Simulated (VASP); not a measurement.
# Y2Ti2S2O5: input slips in a band-gap run and what they do

Some runs for the gap of Y2Ti2S2O5 get a fault in the input on purpose. Which of them show, and how? The starting structure is a computed structure from the Materials Project. The atoms were first relaxed with LDA in that cell, in a run that isn't shown, and the relaxed structure is the one below.

Calculated with VASP 6.6.1; Kohn-Sham DFT with plane waves and PAW; LDA.

## (1) The structure

Symmetry: I4/mmm, No. 139, tetragonal system. Conventional cell: a = 3.796 Å, b = 3.796 Å, c = 23.091 Å, α = 90.00°, β = 90.00°, γ = 90.00°. Nearest to Y lie 4 O at 2.43 Å and 5 S at 2.83 to 3.05 Å. Nearest to Ti lie 5 O at 1.81 to 1.96 Å and 1 S at 2.89 Å. Nearest to S lie 5 Y at 2.83 to 3.05 Å and 1 Ti at 2.89 Å. Nearest to O lie 2 Ti at 1.96 Å and 2 Y at 2.43 Å. O has 2 Ti at 1.81 Å nearest. Farther neighbours and most contacts between anions are not listed.

As a file:

```cif
data_structure
_symmetry_space_group_name_H-M 'P 1'
_symmetry_Int_Tables_number 1
_cell_length_a 3.7960
_cell_length_b 3.7960
_cell_length_c 11.8532
_cell_angle_alpha 99.214
_cell_angle_beta 80.786
_cell_angle_gamma 90.000
_cell_volume 166.36
loop_
_atom_site_label
_atom_site_type_symbol
_atom_site_fract_x
_atom_site_fract_y
_atom_site_fract_z
_atom_site_occupancy
Y1 Y 0.33547 0.66453 0.32906 1
Y2 Y 0.66453 0.33547 0.67094 1
Ti3 Ti 0.07856 0.92144 0.84288 1
Ti4 Ti 0.92144 0.07856 0.15712 1
S5 S 0.20359 0.79641 0.59282 1
S6 S 0.79641 0.20359 0.40718 1
O7 O 0.09908 0.40092 0.80185 1
O8 O 0.40092 0.09908 0.19815 1
O9 O 0.59908 0.90092 0.80185 1
O10 O 0.90092 0.59908 0.19815 1
O11 O 0.00000 0.00000 0.00000 1
```

## (2) Reference bands

The input, INCAR:

```
SYSTEM = Y2Ti2S2O5
PREC = Accurate
ENCUT = 460
EDIFF = 1E-06
NELM = 100
ISMEAR = 0
SIGMA = 0.03
LREAL = .FALSE.
ALGO = Normal
GGA = CA
NBANDS = 70
LASPH = .TRUE.
LORBIT = 11
LWAVE = .FALSE.
LCHARG = .FALSE.
KPAR = 8
```

The input, POSCAR:

```
Y2Ti2S2O5
1.0
    0.0000000000     -3.7960040000      0.0000000000
   -3.7960040000      0.0000000000      0.0000000000
    1.8980020000     -1.8980020000    -11.5453300000
Y Ti S O
2 2 2 5
Direct
    0.3354689088      0.6645310912      0.3290621824
    0.6645310912      0.3354689088      0.6709378176
    0.0785579383      0.9214420617      0.8428841235
    0.9214420617      0.0785579383      0.1571158765
    0.2035877132      0.7964122868      0.5928245736
    0.7964122868      0.2035877132      0.4071754264
    0.0990768576      0.4009231424      0.8018462848
    0.4009231424      0.0990768576      0.1981537152
    0.5990768576      0.9009231424      0.8018462848
    0.9009231424      0.5990768576      0.1981537152
    0.0000000000      0.0000000000      0.0000000000
```

The input, KPOINTS:

```
Automatic mesh
0
Gamma
6 6 6
0 0 0
```

The input, KPOINTS_OPT:

```
Line mode
8
Line-mode
Reciprocal
  0.00000000   0.00000000   0.00000000 GAMMA
 -0.50000000  -0.50000000   0.00000000 X

 -0.50000000  -0.50000000   0.00000000 X
 -0.48648704  -0.51351296   0.01351296 Y

 -0.48648704  -0.51351296   0.01351296 Y
  0.00000000  -0.51351296   0.25675648 S

  0.00000000  -0.51351296   0.25675648 S
  0.00000000   0.00000000   0.00000000 GAMMA

  0.00000000   0.00000000   0.00000000 GAMMA
  0.00000000   0.00000000  -0.50000000 Z

  0.00000000   0.00000000  -0.50000000 Z
  0.00000000  -0.48648704  -0.25675648 S1

  0.00000000  -0.48648704  -0.25675648 S1
  0.00000000  -0.50000000   0.00000000 N

  0.00000000  -0.50000000   0.00000000 N
 -0.50000000  -0.50000000  -0.25000000 P

 -0.50000000  -0.50000000  -0.25000000 P
 -0.48648704  -0.48648704  -0.50000000 Y1

 -0.48648704  -0.48648704  -0.50000000 Y1
  0.00000000   0.00000000  -0.50000000 Z

 -0.50000000  -0.50000000   0.00000000 X
 -0.50000000  -0.50000000  -0.25000000 P
```

Potentials, in the order of the species: Y_sv, Ti_sv, S and O (LDA family, release 64).

Launch:

```
$ mpirun -np 8 vasp_std
```

The log of the run:

```text
[banner, memory and clock lines left out]
running    8 mpi-ranks, on    1 nodes
 distrk:  each k-point on    1 cores,    8 groups
 distr:  one band on    1 cores,    1 groups

 POSCAR found type information on POSCAR Y TiS O
 POSCAR found :  4 types and      11 ions
|                                                                             |
|           W    W    AA    RRRRR   N    N  II  N    N   GGGG   !!!           |
|           W    W   A  A   R    R  NN   N  II  NN   N  G    G  !!!           |
|           W    W  A    A  R    R  N N  N  II  N N  N  G       !!!           |
|           W WW W  AAAAAA  RRRRR   N  N N  II  N  N N  G  GGG   !            |
|           WW  WW  A    A  R   R   N   NN  II  N   NN  G    G                |
|           W    W  A    A  R    R  N    N  II  N    N   GGGG   !!!           |
|                                                                             |
|     For optimal performance we recommend to set                             |
|       NCORE = 2 up to number-of-cores-per-socket                            |
|     NCORE specifies how many cores store one orbital (NPAR=cpu/NCORE).      |
|     This setting can greatly improve the performance of VASP for DFT.       |
|     The default, NCORE=1 might be grossly inefficient on modern             |
|     multi-core architectures or massively parallel machines. Do your        |
|     Unfortunately you need to use the default for GW and RPA                |
|     calculations (for HF NCORE is supported but not extensively tested      |
|     yet).                                                                   |
|                                                                             |

 LDA part: xc-table for (Slater(with rela. corr.)+CA(PZ))
 , standard interpolation
 POSCAR, INCAR and KPOINTS ok, starting setup
 FFT: planning ... GRIDC
 FFT: planning ... GRID_SOFT
 FFT: planning ... GRID
 WAVECAR not read
 entering main loop
       N       E                     dE             d eps       ncg     rms          rms(c)
DAV:   1     0.841595085326E+03    0.84160E+03   -0.38833E+04  4200   0.121E+03
DAV:   2    -0.392572214620E+01   -0.84552E+03   -0.78301E+03  4458   0.366E+02
DAV:   3    -0.114006676163E+03   -0.11008E+03   -0.10776E+03  5270   0.130E+02
DAV:   4    -0.123209211182E+03   -0.92025E+01   -0.91505E+01  6704   0.322E+01
DAV:   5    -0.123585819758E+03   -0.37661E+00   -0.37623E+00  5616   0.562E+00    0.504E+01
DAV:   6    -0.103046983982E+03    0.20539E+02   -0.61375E+01  5632   0.534E+01    0.343E+01
DAV:   7    -0.102815917021E+03    0.23107E+00   -0.17645E+01  5296   0.251E+01    0.273E+01
DAV:   8    -0.102949195073E+03   -0.13328E+00   -0.60431E+00  5600   0.175E+01    0.958E+00
DAV:   9    -0.102052926079E+03    0.89627E+00   -0.37960E+00  5312   0.119E+01    0.187E+00
DAV:  10    -0.102016214312E+03    0.36712E-01   -0.22139E-01  5002   0.246E+00    0.109E+00
DAV:  11    -0.102013442815E+03    0.27715E-02   -0.34115E-02  5180   0.104E+00    0.438E-01
DAV:  12    -0.102012523017E+03    0.91980E-03   -0.68315E-03  5776   0.480E-01    0.261E-01
DAV:  13    -0.102012475627E+03    0.47389E-04   -0.12979E-03  5396   0.165E-01    0.133E-01
DAV:  14    -0.102012547816E+03   -0.72188E-04   -0.37514E-04  5040   0.826E-02    0.483E-02
DAV:  15    -0.102012532439E+03    0.15377E-04   -0.75267E-05  5952   0.486E-02    0.240E-02
DAV:  16    -0.102012535874E+03   -0.34346E-05   -0.19775E-05  4732   0.166E-02    0.115E-02
DAV:  17    -0.102012535891E+03   -0.17109E-07   -0.32421E-06  4378   0.865E-03
   1 F= -.10201254E+03 E0= -.10201254E+03  d E =-.101345E-13
 Start KPOINTS_OPT (optional k-point list driver)
k-point batch [1-30\88]
       N       E                     dE             ncg
DAV:   1    -0.513471072190E+04   -0.71444E+05     4216
DAV:   2    -0.290184602236E+05   -0.23884E+05     4448
DAV:   3    -0.321141374197E+05   -0.30957E+04     5376
DAV:   4    -0.324149271770E+05   -0.30079E+03     6152
DAV:   5    -0.324291140343E+05   -0.14187E+02     5734
DAV:   6    -0.324294116009E+05   -0.29757E+00     5880
DAV:   7    -0.324294192803E+05   -0.76794E-02     5762
DAV:   8    -0.324294193716E+05   -0.91229E-04     5744
DAV:   9    -0.324294193732E+05   -0.16063E-05     3938
DAV:  10    -0.324294193734E+05   -0.19081E-06     3112
[...]
k-point batch [61-88\88]
       N       E                     dE             ncg
DAV:   1     0.139476660487E+03   -0.78046E+05     3928
DAV:   2    -0.222491036670E+05   -0.22389E+05     4144
DAV:   3    -0.251634318442E+05   -0.29143E+04     5044
DAV:   4    -0.254359452901E+05   -0.27251E+03     5688
DAV:   5    -0.254488665263E+05   -0.12921E+02     5482
DAV:   6    -0.254491207993E+05   -0.25427E+00     5438
DAV:   7    -0.254491277826E+05   -0.69832E-02     5448
DAV:   8    -0.254491278642E+05   -0.81687E-04     5262
DAV:   9    -0.254491278656E+05   -0.13568E-05     3616
DAV:  10    -0.254491278658E+05   -0.20173E-06     2990
```

The job ended after 2.8 min (8 MPI ranks of Intel Xeon Platinum 8259CL at 2.50GHz (Skylake/Cascade Lake), shared host; peak memory 4.4 GiB).

Lines that name or quote the potential files are left out of all logs, and their timing lines are given in words.

From OUTCAR (step 2):

```text
ion  position               nearest neighbor table
   1  0.335  0.665  0.329-  10 2.43   8 2.43  10 2.43   8 2.43   6 2.83   6 2.83   6 2.83   6 2.83
                             5 3.05   4 3.34   4 3.34   4 3.34   4 3.34
   2  0.665  0.335  0.671-   9 2.43   7 2.43   9 2.43   7 2.43   5 2.83   5 2.83   5 2.83   5 2.83
                             6 3.05   3 3.34   3 3.34   3 3.34   3 3.34
   3  0.079  0.921  0.843-  11 1.81   9 1.96   7 1.96   7 1.96   9 1.96   2 3.34   2 3.34   2 3.34
                             2 3.34
   4  0.921  0.079  0.157-  11 1.81  10 1.96   8 1.96   8 1.96  10 1.96   1 3.34   1 3.34   1 3.34
                             1 3.34
   5  0.204  0.796  0.593-   2 2.83   2 2.83   2 2.83   2 2.83   1 3.05
   6  0.796  0.204  0.407-   1 2.83   1 2.83   1 2.83   1 2.83   2 3.05
   7  0.099  0.401  0.802-   3 1.96   3 1.96   2 2.43   2 2.43
   8  0.401  0.099  0.198-   4 1.96   4 1.96   1 2.43   1 2.43
   9  0.599  0.901  0.802-   3 1.96   3 1.96   2 2.43   2 2.43
  10  0.901  0.599  0.198-   4 1.96   4 1.96   1 2.43   1 2.43
  11  0.000  0.000  0.000-   3 1.81   4 1.81

  LATTYP: Found a body centered tetragonal cell.
 ALAT       =     3.7960040000
 C/A-ratio  =     6.0828861087

 Subroutine GETGRP returns: Found 16 space group operations
 (whereof 16 operations were pure point group operations)

The static configuration has the point symmetry D_4h.

 Found     30 irreducible k-points:

   k-points           NKPTS =     30   k-points in BZ     NKDIM =     30   number of bands    NBANDS=     70

   dimension x,y,z NGX =    28 NGY =   28 NGZ =   84
   dimension x,y,z NGXF=    56 NGYF=   56 NGZF=  168

   ENCUT  =  460.0 eV  33.81 Ry    5.81 a.u.   6.64  6.64 20.73*2*pi/ulx,y,z

   NELECT =      88.0000    total number of electrons

 k-points in reciprocal lattice and weights: Automatic mesh
   0.00000000  0.00000000  0.00000000       0.005
   0.16666667  0.00000000  0.00000000       0.037
   0.33333333  0.00000000  0.00000000       0.037
   0.50000000  0.00000000  0.00000000       0.019
   0.16666667  0.16666667  0.00000000       0.019
   0.33333333  0.16666667  0.00000000       0.074
   0.50000000  0.16666667  0.00000000       0.074
  -0.33333333  0.16666667 -0.00000000       0.074
  -0.16666667  0.16666667 -0.00000000       0.037
[...]
-0.16666667  0.16666667  0.33333333       0.019
   0.00000000  0.00000000  0.50000000       0.005

 average (electrostatic) potential at core
       1 -35.5304       2 -35.5304       3 -78.0776       4 -78.0776       5 -86.3252
       6 -86.3252       7 -72.2105       8 -72.2105       9 -72.2105      10 -72.2105
      11 -72.5776

 E-fermi :   4.0763

 k-point     1 :       0.0000    0.0000    0.0000
  band No.  band energies     occupation
    ...
     40       2.7704      2.00000
     41       2.7704      2.00000
     42       3.6932      2.00000
     43       3.9255      2.00000
     44       3.9255      2.00000
     45       4.4960      0.00000
     46       4.5198      0.00000
     47       5.7763      0.00000
     48       5.7763      0.00000
     49       6.3826      0.00000
    ...

 k-point     2 :       0.1667    0.0000    0.0000
  band No.  band energies     occupation
    ...
     40       2.1502      2.00000
     41       2.6840      2.00000
     42       3.3351      2.00000
     43       3.5789      2.00000
     44       3.8017      2.00000
     45       4.9369      0.00000
     46       4.9535      0.00000
     47       5.3199      0.00000
     48       5.7898      0.00000
     49       6.3258      0.00000
    ...

 k-point     3 :       0.3333    0.0000    0.0000
  band No.  band energies     occupation
    ...
     40       1.8448      2.00000
     41       2.5734      2.00000
     42       3.0092      2.00000
     43       3.0785      2.00000
     44       3.4673      2.00000
     45       5.2438      0.00000
     46       5.6309      0.00000
     47       5.6533      0.00000
     48       5.8202      0.00000
     49       6.1790      0.00000
    ...

  Total       -9.2270501     -9.2270501     -8.6217484      0.0000000     -0.0000000      0.0000000
  in kB      -88.8615299    -88.8615299    -83.0321447      0.0000000     -0.0000000      0.0000000
  external PRESSURE =     -86.9184015 kB  Pullay stress =       0.0000000 kB

  energy-cutoff  :      460.00
  volume of cell :      166.36
      direct lattice vectors                 reciprocal lattice vectors
     0.000000000 -3.796004000  0.000000000     0.000000000 -0.263434917  0.043307554
    -3.796004000  0.000000000  0.000000000    -0.263434917  0.000000000 -0.043307554
     1.898002000 -1.898002000-11.545330000     0.000000000  0.000000000 -0.086615108

 POSITION                                       TOTAL-FORCE (eV/Angst)
 -----------------------------------------------------------------------------------
     -1.89800     -1.89800     -3.79913         0.000000     -0.000000     -0.004317
     -0.00000     -3.79600     -7.74620        -0.000000      0.000000      0.004317
     -1.89800     -1.89800     -9.73138        -0.000000      0.000000     -0.007313
     -0.00000     -3.79600     -1.81395         0.000000     -0.000000      0.007313
     -1.89800     -1.89800     -6.84436        -0.000000      0.000000     -0.007373
      0.00000     -3.79600     -4.70097         0.000000     -0.000000      0.007373
     -0.00000     -1.89800     -9.25758         0.000000     -0.000000     -0.002015
      0.00000     -1.89800     -2.28775        -0.000000      0.000000      0.002015
     -1.89800     -3.79600     -9.25758         0.000000     -0.000000     -0.002015
     -1.89800     -3.79600     -2.28775        -0.000000      0.000000      0.002015
      0.00000      0.00000      0.00000         0.000000      0.000000      0.000000
 -----------------------------------------------------------------------------------
    total drift:                                0.000000     -0.000000     -0.000000

  FREE ENERGIE OF THE ION-ELECTRON SYSTEM (eV)
  ---------------------------------------------------
  free  energy   TOTEN  =      -102.0125358906 eV

  energy  without entropy=     -102.0125358906  energy(sigma->0) =     -102.01253589

 total charge
# of ion       s       p       d       f       tot
--------------------------------------------------
    1        2.158   6.381   0.926   0.095   9.560
    2        2.158   6.381   0.926   0.095   9.560
    3        2.228   6.280   1.805   0.000  10.314
    4        2.228   6.280   1.805   0.000  10.314
    5        1.323   2.446   0.000   0.000   3.768
    6        1.323   2.446   0.000   0.000   3.768
    7        1.561   3.475   0.000   0.000   5.036
    8        1.561   3.475   0.000   0.000   5.036
    9        1.561   3.475   0.000   0.000   5.036
   10        1.561   3.475   0.000   0.000   5.036
   11        1.578   3.447   0.000   0.000   5.024
--------------------------------------------------
tot         19.239  47.560   5.461   0.190  72.451

[... 3 further parts left out ...]
```

At this level the cell is under a tension of 8.7 GPa, so at these settings it is away from equilibrium.

The reference gap is 0.570 eV.

## (3) Bands with a wide metal-type smearing

A slip made on purpose: a wide metal-type smearing. Against step 2 the input has ISMEAR = 1 and SIGMA = 1 (also changed: NELM).

INCAR, as its differences from that of step 2:

```diff
@@ -4,5 +4,5 @@
 EDIFF = 1E-06
-NELM = 100
-ISMEAR = 0
-SIGMA = 0.03
+NELM = 60
+ISMEAR = 1
+SIGMA = 1
 LREAL = .FALSE.
```

POSCAR is that of step 2.

KPOINTS is that of step 2.

KPOINTS_OPT is that of step 2.

Launch:

```
$ mpirun -np 8 vasp_std
```

The log of the run:

```text
[banner, memory and clock lines left out]
running    8 mpi-ranks, on    1 nodes
[...]
[... a notice as in an earlier step ...]

 LDA part: xc-table for (Slater(with rela. corr.)+CA(PZ))
 , standard interpolation
 POSCAR, INCAR and KPOINTS ok, starting setup
[...]
entering main loop
       N       E                     dE             d eps       ncg     rms          rms(c)
DAV:   1     0.841596833235E+03    0.84160E+03   -0.38833E+04  4200   0.121E+03
DAV:   2    -0.390189980240E+01   -0.84550E+03   -0.78298E+03  4458   0.366E+02
DAV:   3    -0.113874351474E+03   -0.10997E+03   -0.10773E+03  5270   0.130E+02
DAV:   4    -0.123073248967E+03   -0.91989E+01   -0.91463E+01  6704   0.322E+01
[...]
DAV:  17    -0.101759066651E+03   -0.16486E-04   -0.93138E-05  4928   0.439E-02    0.729E-02
DAV:  18    -0.101759049806E+03    0.16845E-04   -0.24246E-05  5096   0.275E-02    0.137E-02
DAV:  19    -0.101759049754E+03    0.51573E-07   -0.75515E-06  5240   0.104E-02
   1 F= -.10175905E+03 E0= -.10198696E+03  d E =0.683726E+00
 Start KPOINTS_OPT (optional k-point list driver)
k-point batch [1-30\88]
       N       E                     dE             ncg
DAV:   1    -0.521041386932E+04   -0.71519E+05     4208
DAV:   2    -0.290936334945E+05   -0.23883E+05     4448
DAV:   3    -0.321870248398E+05   -0.30934E+04     5416
DAV:   4    -0.324852115256E+05   -0.29819E+03     6176
[...]
DAV:   8    -0.324996254850E+05   -0.90574E-04     5770
DAV:   9    -0.324996254865E+05   -0.15104E-05     3912
DAV:  10    -0.324996254867E+05   -0.16729E-06     3114
[...]
k-point batch [61-88\88]
       N       E                     dE             ncg
DAV:   1     0.607019304710E+02   -0.78125E+05     3928
DAV:   2    -0.223192620139E+05   -0.22380E+05     4144
DAV:   3    -0.252319715772E+05   -0.29127E+04     5086
DAV:   4    -0.255023789316E+05   -0.27041E+03     5720
[...]
DAV:   8    -0.255150896096E+05   -0.79313E-04     5244
DAV:   9    -0.255150896109E+05   -0.12921E-05     3584
DAV:  10    -0.255150896111E+05   -0.19911E-06     2996
```

It took 2.5 min on 8 MPI ranks; peak memory 4.4 GiB.

OUTCAR, selected parts (step 3):

```text
  Total      -10.0885060    -10.0885060     -8.8504313      0.0000000     -0.0000000      0.0000000
  in kB      -97.1578208    -97.1578208    -85.2344856      0.0000000     -0.0000000      0.0000000
  external PRESSURE =     -93.1833757 kB  Pullay stress =       0.0000000 kB

 POSITION                                       TOTAL-FORCE (eV/Angst)
 -----------------------------------------------------------------------------------
     -1.89800     -1.89800     -3.79913         0.000000     -0.000000     -0.167683
     -0.00000     -3.79600     -7.74620        -0.000000      0.000000      0.167683
     -1.89800     -1.89800     -9.73138         0.000000     -0.000000      0.161101
     -0.00000     -3.79600     -1.81395        -0.000000      0.000000     -0.161101
     -1.89800     -1.89800     -6.84436        -0.000000      0.000000     -0.087705
      0.00000     -3.79600     -4.70097         0.000000     -0.000000      0.087705
     -0.00000     -1.89800     -9.25758         0.000000      0.000000     -0.126532
      0.00000     -1.89800     -2.28775         0.000000      0.000000      0.126532
     -1.89800     -3.79600     -9.25758         0.000000      0.000000     -0.126532
     -1.89800     -3.79600     -2.28775         0.000000      0.000000      0.126532
      0.00000      0.00000      0.00000         0.000000      0.000000     -0.000000
 -----------------------------------------------------------------------------------
    total drift:                                0.000000     -0.000000     -0.000000

  FREE ENERGIE OF THE ION-ELECTRON SYSTEM (eV)
  ---------------------------------------------------
  free  energy   TOTEN  =      -101.7590497543 eV

  energy  without entropy=     -102.4427755764  energy(sigma->0) =     -101.98695836

[... 2 parts as in an earlier step ...]

[... 1 further part left out ...]
[key lines of the parts left out:]
E-fermi :   4.3079
```

With a wide metal-type smearing the gap is 0.402 eV, -0.168 eV from the reference.

(Continued in part 2 of 2.)

[Lines on the potential files, build, host, timing and source positions are cut from VASP's logs without a mark.]

[Logs are printed without paths, hosts, clocks, repeated set-up lines and the standing remarks that a program may print on its own settings, such as how far it seeks lower states.]

[Hosts, paths, dates, database ids (printed as entryN), source tags and the programs' standing remarks are cut or masked in the printed files.]
